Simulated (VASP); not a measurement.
# ScIr (P4mm) in VASP: further runs

ScIr is run at these levels: PBEsol; tasks: single point.

Program: VASP 6.6.1. These are calculated values, not measurements. Logs are shortened: lines on timing, memory, paths and dates and some standing lists are left out, and cuts for length are marked.

**1. The cell of the first run**

Symmetry: P4mm, No. 99, tetragonal system. The conventional cell has a = 3.206 Å, b = 3.206 Å, c = 3.206 Å, α = 90.00°, β = 90.00°, γ = 90.00°. Sc (site symmetry 4mm) has 8 Ir at 2.52 to 3.09 Å and 6 Sc at 3.21 Å within 3.3 Å. Within 3.3 Å of Ir (site symmetry 4mm) lie 8 Sc at 2.52 to 3.09 Å and 6 Ir at 3.21 Å.

**2. Single point, PBEsol (all Ir atoms moved -0.500 Å, as atom 2 along Cartesian [1 0 0])**

INCAR reads:

```
PREC = Accurate ; ENCUT = 520
EDIFF = 1E-6 ; ISMEAR = 0
SIGMA = 0.15 ; LREAL = False
LASPH = True ; NELM = 60
ALGO = Fast ; ISIF = 2
LWAVE = False ; LCHARG = False
GGA = PS ; NBANDS = 17
```

KPOINTS reads:

```
Automatic mesh
0
Gamma
  14 14 14
```

POSCAR reads:

```
ScIr
1.0
    3.2060000000      0.0000000000      0.0000000000
    0.0000000000      3.2060000000      0.0000000000
    0.0000000000      0.0000000000      3.2060000000
Sc Ir
1 1
Direct
    0.5000000000      0.5000000000      0.5000000000
   -0.1559575795      0.0000000000      0.0000000000
```

Potentials or basis: VASP PAW PBE potentials, release 64 (Sc_sv, Ir).

Run with:

```sh
$ cat potpaw_PBE.64/Sc_sv/POTCAR potpaw_PBE.64/Ir/POTCAR > POTCAR
$ mpirun -np 1 vasp_std > vasp.out
```

OUTCAR:

```text
PREC = Accurate
   ENCUT = 520
   EDIFF = 1E-6
   ISMEAR = 0
   LREAL = False
   LASPH = True
   NELM = 60
   ISIF = 2
   GGA = PS

 ion  position               nearest neighbor table
   1  0.500  0.500  0.500-   2 2.52   2 2.52   2 2.52   2 2.52   2 3.09   2 3.09   2 3.09   2 3.09

   2  0.844  0.000  0.000-   1 2.52   1 2.52   1 2.52   1 2.52   1 3.09   1 3.09   1 3.09   1 3.09

  LATTYP: Found a simple cubic cell.
 ALAT       =     3.2060000000

  Lattice vectors:

 A1 = (   3.2060000000,   0.0000000000,   0.0000000000)
 A2 = (   0.0000000000,   3.2060000000,   0.0000000000)
 A3 = (   0.0000000000,   0.0000000000,   3.2060000000)

Analysis of symmetry for initial positions (statically):
=====================================================================
 Subroutine PRICEL returns:
 Original cell was already a primitive cell.

 Routine SETGRP: Setting up the symmetry group for a
 simple cubic supercell.

 Subroutine GETGRP returns: Found  8 space group operations
 (whereof  8 operations were pure point group operations)
 out of a pool of 48 trial point group operations.

The static configuration has the point symmetry C_4v.

Analysis of symmetry for dynamics (positions and initial velocities):
=====================================================================
 Subroutine PRICEL returns:
 Original cell was already a primitive cell.

 Routine SETGRP: Setting up the symmetry group for a
 simple cubic supercell.

 Subroutine GETGRP returns: Found  8 space group operations
 (whereof  8 operations were pure point group operations)
 out of a pool of 48 trial point group operations.

The dynamic configuration has the point symmetry C_4v.

 Subroutine INISYM returns: Found  8 space group operations
 (whereof  8 operations are pure point group operations),
 and found     1 'primitive' translations

----------------------------------------------------------------------------------------

                                     Primitive cell

  volume of cell :      32.9527

  direct lattice vectors                    reciprocal lattice vectors
     3.206000000  0.000000000  0.000000000     0.311915159  0.000000000  0.000000000
     0.000000000  3.206000000  0.000000000     0.000000000  0.311915159  0.000000000
     0.000000000  0.000000000  3.206000000     0.000000000  0.000000000  0.311915159

  length of vectors
     3.206000000  3.206000000  3.206000000     0.311915159  0.311915159  0.311915159

  position of ions in fractional coordinates (direct lattice)
     0.500000000  0.500000000  0.500000000
     0.844042421  0.000000000  0.000000000

  ion indices of the primitive-cell ions
   primitive index   ion index
                 1           1
                 2           2

----------------------------------------------------------------------------------------

 KPOINTS: Automatic mesh

Automatic generation of k-mesh.
 Grid dimensions read from file:
 generate k-points for:   14   14   14

 Generating k-lattice:

  Cartesian coordinates                     Fractional coordinates (reciprocal lattice)
     0.022279654  0.000000000  0.000000000     0.071428571  0.000000000  0.000000000
     0.000000000  0.022279654  0.000000000     0.000000000  0.071428571  0.000000000
     0.000000000  0.000000000  0.022279654     0.000000000  0.000000000  0.071428571

  Length of vectors
     0.022279654  0.022279654  0.022279654

  Shift w.r.t. Gamma in fractional coordinates (k-lattice)
     0.000000000  0.000000000  0.000000000

 Subroutine IBZKPT returns following result:
 ===========================================

 Found    288 irreducible k-points:

 Following reciprocal coordinates:
            Coordinates               Weight
  0.000000  0.000000  0.000000      1.000000
  0.071429  0.000000  0.000000      2.000000
  0.000000  0.071429  0.000000      4.000000
  0.142857  0.000000  0.000000      2.000000
  0.000000  0.142857  0.000000      4.000000
  0.214286  0.000000  0.000000      2.000000
[... 16 lines left out ...]
  0.071429  0.000000  0.214286      8.000000
  0.285714  0.071429  0.000000      8.000000
 [... further k-points ...]
   k-points           NKPTS =    288   k-points in BZ     NKDIM =    288   number of bands    NBANDS=     17
   number of dos      NEDOS =    301   number of ions     NIONS =      2
   total plane-waves  NPLWV =  13824
   dimension x,y,z NGX =    24 NGY =   24 NGZ =   24
   dimension x,y,z NGXF=    48 NGYF=   48 NGZF=   48
   ions per type =               1   1
   NGX,Y,Z   is equivalent  to a cutoff of  12.45, 12.45, 12.45 a.u.
   NGXF,Y,Z  is equivalent  to a cutoff of  24.89, 24.89, 24.89 a.u.
 SYSTEM =  unknown system
   PREC   = accura    normal or accurate (medium, high low for compatibility)
   ISTART =      0    job   : 0-new  1-cont  2-samecut
   ICHARG =      2    charge: 1-file 2-atom 10-const
   ISPIN  =      1    spin polarized calculation?
   LNONCOLLINEAR =      F non collinear calculations
   LSORBIT =      F    spin-orbit coupling
   LASPH  =      T    aspherical Exc in radial PAW
   ENCUT  =  520.0 eV  38.22 Ry    6.18 a.u.   5.96  5.96  5.96*2*pi/ulx,y,z
   NELM   =     60;   NELMIN=  2; NELMDL= -5     # of ELM steps
   EDIFF  = 0.1E-05   stopping-criterion for ELM
   LREAL  =      F    real-space projection
   EDIFFG = 0.1E-04   stopping-criterion for IOM
   NSW    =      0    number of steps for IOM
   IBRION =     -1    ionic relax: 0-MD 1-quasi-New 2-CG
   NFREE  =      0    steps in history (QN), initial steepest desc. (CG)
   ISIF   =      2    stress and relaxation
   ISYM   =      2    0-nonsym 1-usesym 2-fastsym
   POTIM  = 0.5000    time-step for ionic-motion
   TEBEG  =    0.0;   TEEND  =   0.0 temperature during run
   PSTRESS=    0.0 pullay stress
   NELECT =      20.0000    total number of electrons
   NUPDOWN=      -1.0000    fix difference up-down
   EMIN   =  10.00;   EMAX   =-10.00  energy-range for DOS
   EFERMI =   0.00;   METHOD = LEGACY
   ISMEAR =     0;   SIGMA  =   0.15  broadening in eV -4-tet -1-fermi 0-gaus
   EFERMI_NEDOS =   21; number of points for ismear=-14 and -15
   IALGO  =     68    algorithm
   IMIX   =      4    mixing-type and parameters
     AMIX     =   0.40;   BMIX     =  1.00
     AMIX_MAG =   1.60;   BMIX_MAG =  1.00
  volume/ion in A,a.u.               =      16.48       111.19
  Fermi-wavevector in a.u.,A,eV,Ry     =   1.386079  2.619309 26.139716  1.921215
  Thomas-Fermi vector in A             =   2.510429
   LORBIT       =      0    0 simple, 1 ext, 2 COOP (PROOUT), +10 PAW based schemes
   GGA     = PS    functional components
   LHFCALC =     F    Hartree Fock is set to
   AEXX    =    0.0000 exact exchange contribution
   IVDW    =     0    specifies the selected vdW correction
   LEPSILON=     F    determine dielectric tensor
   LRPA    =     F    only Hartree local field effects (RPA)
 non-spin polarized calculation
 RMM-DIIS sequential band-by-band and
 Gauss-broadening in eV      SIGMA  =   0.15
  energy-cutoff  :      520.00
  volume of cell :       32.95
 maximum number of plane-waves:       912
 NGX is ok and might be reduce to    24
   NGX = 11   NGY = 11   NGZ = 11

 number of electron      20.0000006 magnetization

 Free energy of the ion-electron system (eV)
  ---------------------------------------------------
  ext. energy  EPLUGINS =         0.00000000
  ---------------------------------------------------
  free energy    TOTEN  =       -17.70089040 eV

  energy without entropy =      -17.69245584  energy(sigma->0) =      -17.69667312

 E-fermi :   6.9599     XC(G=0): -12.4035

 val. band max:        6.9442092859   @ k =   0.4286   0.5000   0.5000
 cond. band min:       6.9603093589   @ k =   0.2143   0.5000   0.2857
 fundamental gap:      0.0161000731
 Fermi energy:         6.9598914161

 k-point     1 :       0.0000    0.0000    0.0000
  band No.  band energies     occupation
      1     -41.5641      2.00000
      2     -20.2814      2.00000
      3     -20.2185      2.00000
      4     -20.2185      2.00000
      5      -0.7089      2.00000
      6       1.7355      2.00000
[... 9 lines left out ...]
     16      15.5708      0.00000
     17      15.5708      0.00000

 k-point     2 :       0.0714    0.0000    0.0000
  band No.  band energies     occupation
      1     -41.5626      2.00000
      2     -20.2971      2.00000
      3     -20.2178      2.00000
      4     -20.2178      2.00000
      5      -0.6088      2.00000
      6       1.7675      2.00000
[... 9 lines left out ...]
     16      15.8708      0.00000
     17      15.8709      0.00000

 k-point     3 :       0.0000    0.0714    0.0000
  band No.  band energies     occupation
      1     -41.5624      2.00000
      2     -20.2799      2.00000
      3     -20.2352      2.00000
      4     -20.2189      2.00000
      5      -0.6050      2.00000
      6       1.8081      2.00000
[... 9 lines left out ...]
     16      15.1344      0.00000
     17      15.9821      0.00000

 k-point     4 :       0.1429    0.0000    0.0000
  band No.  band energies     occupation
      1     -41.5583      2.00000
      2     -20.3407      2.00000
      3     -20.2156      2.00000
      4     -20.2156      2.00000
      5      -0.3172      2.00000
      6       1.8595      2.00000
[... 9 lines left out ...]
     16      15.9255      0.00000
     17      16.6619      0.00000
[... 343 lines left out ...]
      1     -41.5491      2.00000
      2     -20.3497      2.00000
      3     -20.2654      2.00000
      4     -20.2358      2.00000
      5       0.2577      2.00000
      6       2.3797      2.00000
[... 9 lines left out ...]
     16      13.3425      0.00000
     17      17.6379      0.00000

 k-point    23 :       0.0714    0.0000    0.2143
  band No.  band energies     occupation
      1     -41.5491      2.00000
      2     -20.3495      2.00000
      3     -20.2808      2.00000
      4     -20.2201      2.00000
      5       0.2587      2.00000
      6       2.3220      2.00000
[... 9 lines left out ...]
     16      13.3793      0.00000
     17      17.6324      0.00000

 k-point    24 :       0.2857    0.0714    0.0000
  band No.  band energies     occupation
      1     -41.5436      2.00000
      2     -20.4687      2.00000
      3     -20.2241      2.00000
      4     -20.2088      2.00000
      5       0.7854      2.00000
      6       2.2304      2.00000
[... 9 lines left out ...]
     16      13.6167      0.00000
     17      18.4028      0.00000

 [... further k-points ...]

------------------------ aborting loop because EDIFF is reached ----------------------------------------

  FORCE on cell =-STRESS in cart. coord.  units (eV):
  Direction    XX          YY          ZZ          XY          YZ          ZX
  --------------------------------------------------------------------------------------
  -------------------------------------------------------------------------------------
  Total        0.0844810      3.0612160      3.0612160     -0.0000000     -0.0000000     -0.0000000
  in kB        4.1075121    148.8380610    148.8380610     -0.0000000     -0.0000000     -0.0000000
  external PRESSURE =     100.5945447 kB  Pullay stress =       0.0000000 kB

 VOLUME and BASIS-vectors are now :
 -----------------------------------------------------------------------------
  energy-cutoff  :      520.00
  volume of cell :       32.95
      direct lattice vectors                 reciprocal lattice vectors
     3.206000000  0.000000000  0.000000000     0.311915159  0.000000000  0.000000000
     0.000000000  3.206000000  0.000000000     0.000000000  0.311915159  0.000000000
     0.000000000  0.000000000  3.206000000     0.000000000  0.000000000  0.311915159

 POSITION                                       TOTAL-FORCE (eV/Angst)
 -----------------------------------------------------------------------------------
      1.60300      1.60300      1.60300        -2.976067     -0.000000      0.000000
      2.70600      0.00000      0.00000         2.976067      0.000000     -0.000000
 -----------------------------------------------------------------------------------
    total drift:                                0.001723      0.000000     -0.000000

  FREE ENERGIE OF THE ION-ELECTRON SYSTEM (eV)
  ---------------------------------------------------
  free  energy   TOTEN  =       -17.7008904006 eV

  energy  without entropy=      -17.6924558430  energy(sigma->0) =      -17.69667312
```

Wall time 59 s (1 thread of Intel Xeon 6975P-C (Granite Rapids), shared host); peak memory 0.28 GiB.

Results:

```
Free energy            : -17.7009 eV
Pressure               : 10.1 GPa
Largest force          : 2.976 eV/Å
Band gap on the k mesh : zero (bands 10 and 11 overlap by 0.51 eV)
```

Forces on the atoms (eV/Å):
```
Sc  -2.976  0.000  0.000
Ir   2.976  0.000  0.000
```

Caveat: the cell differs from its parent crystal (all Ir atoms moved -0.500 Å, as atom 2 along Cartesian [1 0 0]); the stress differs along the axes, from 0 to 15 GPa; the PAW data sets were made with another functional, which shifts forces and pressure a little; spin-orbit coupling is left out, which moves the levels of the heavy elements.

[end of part 1 of 2]
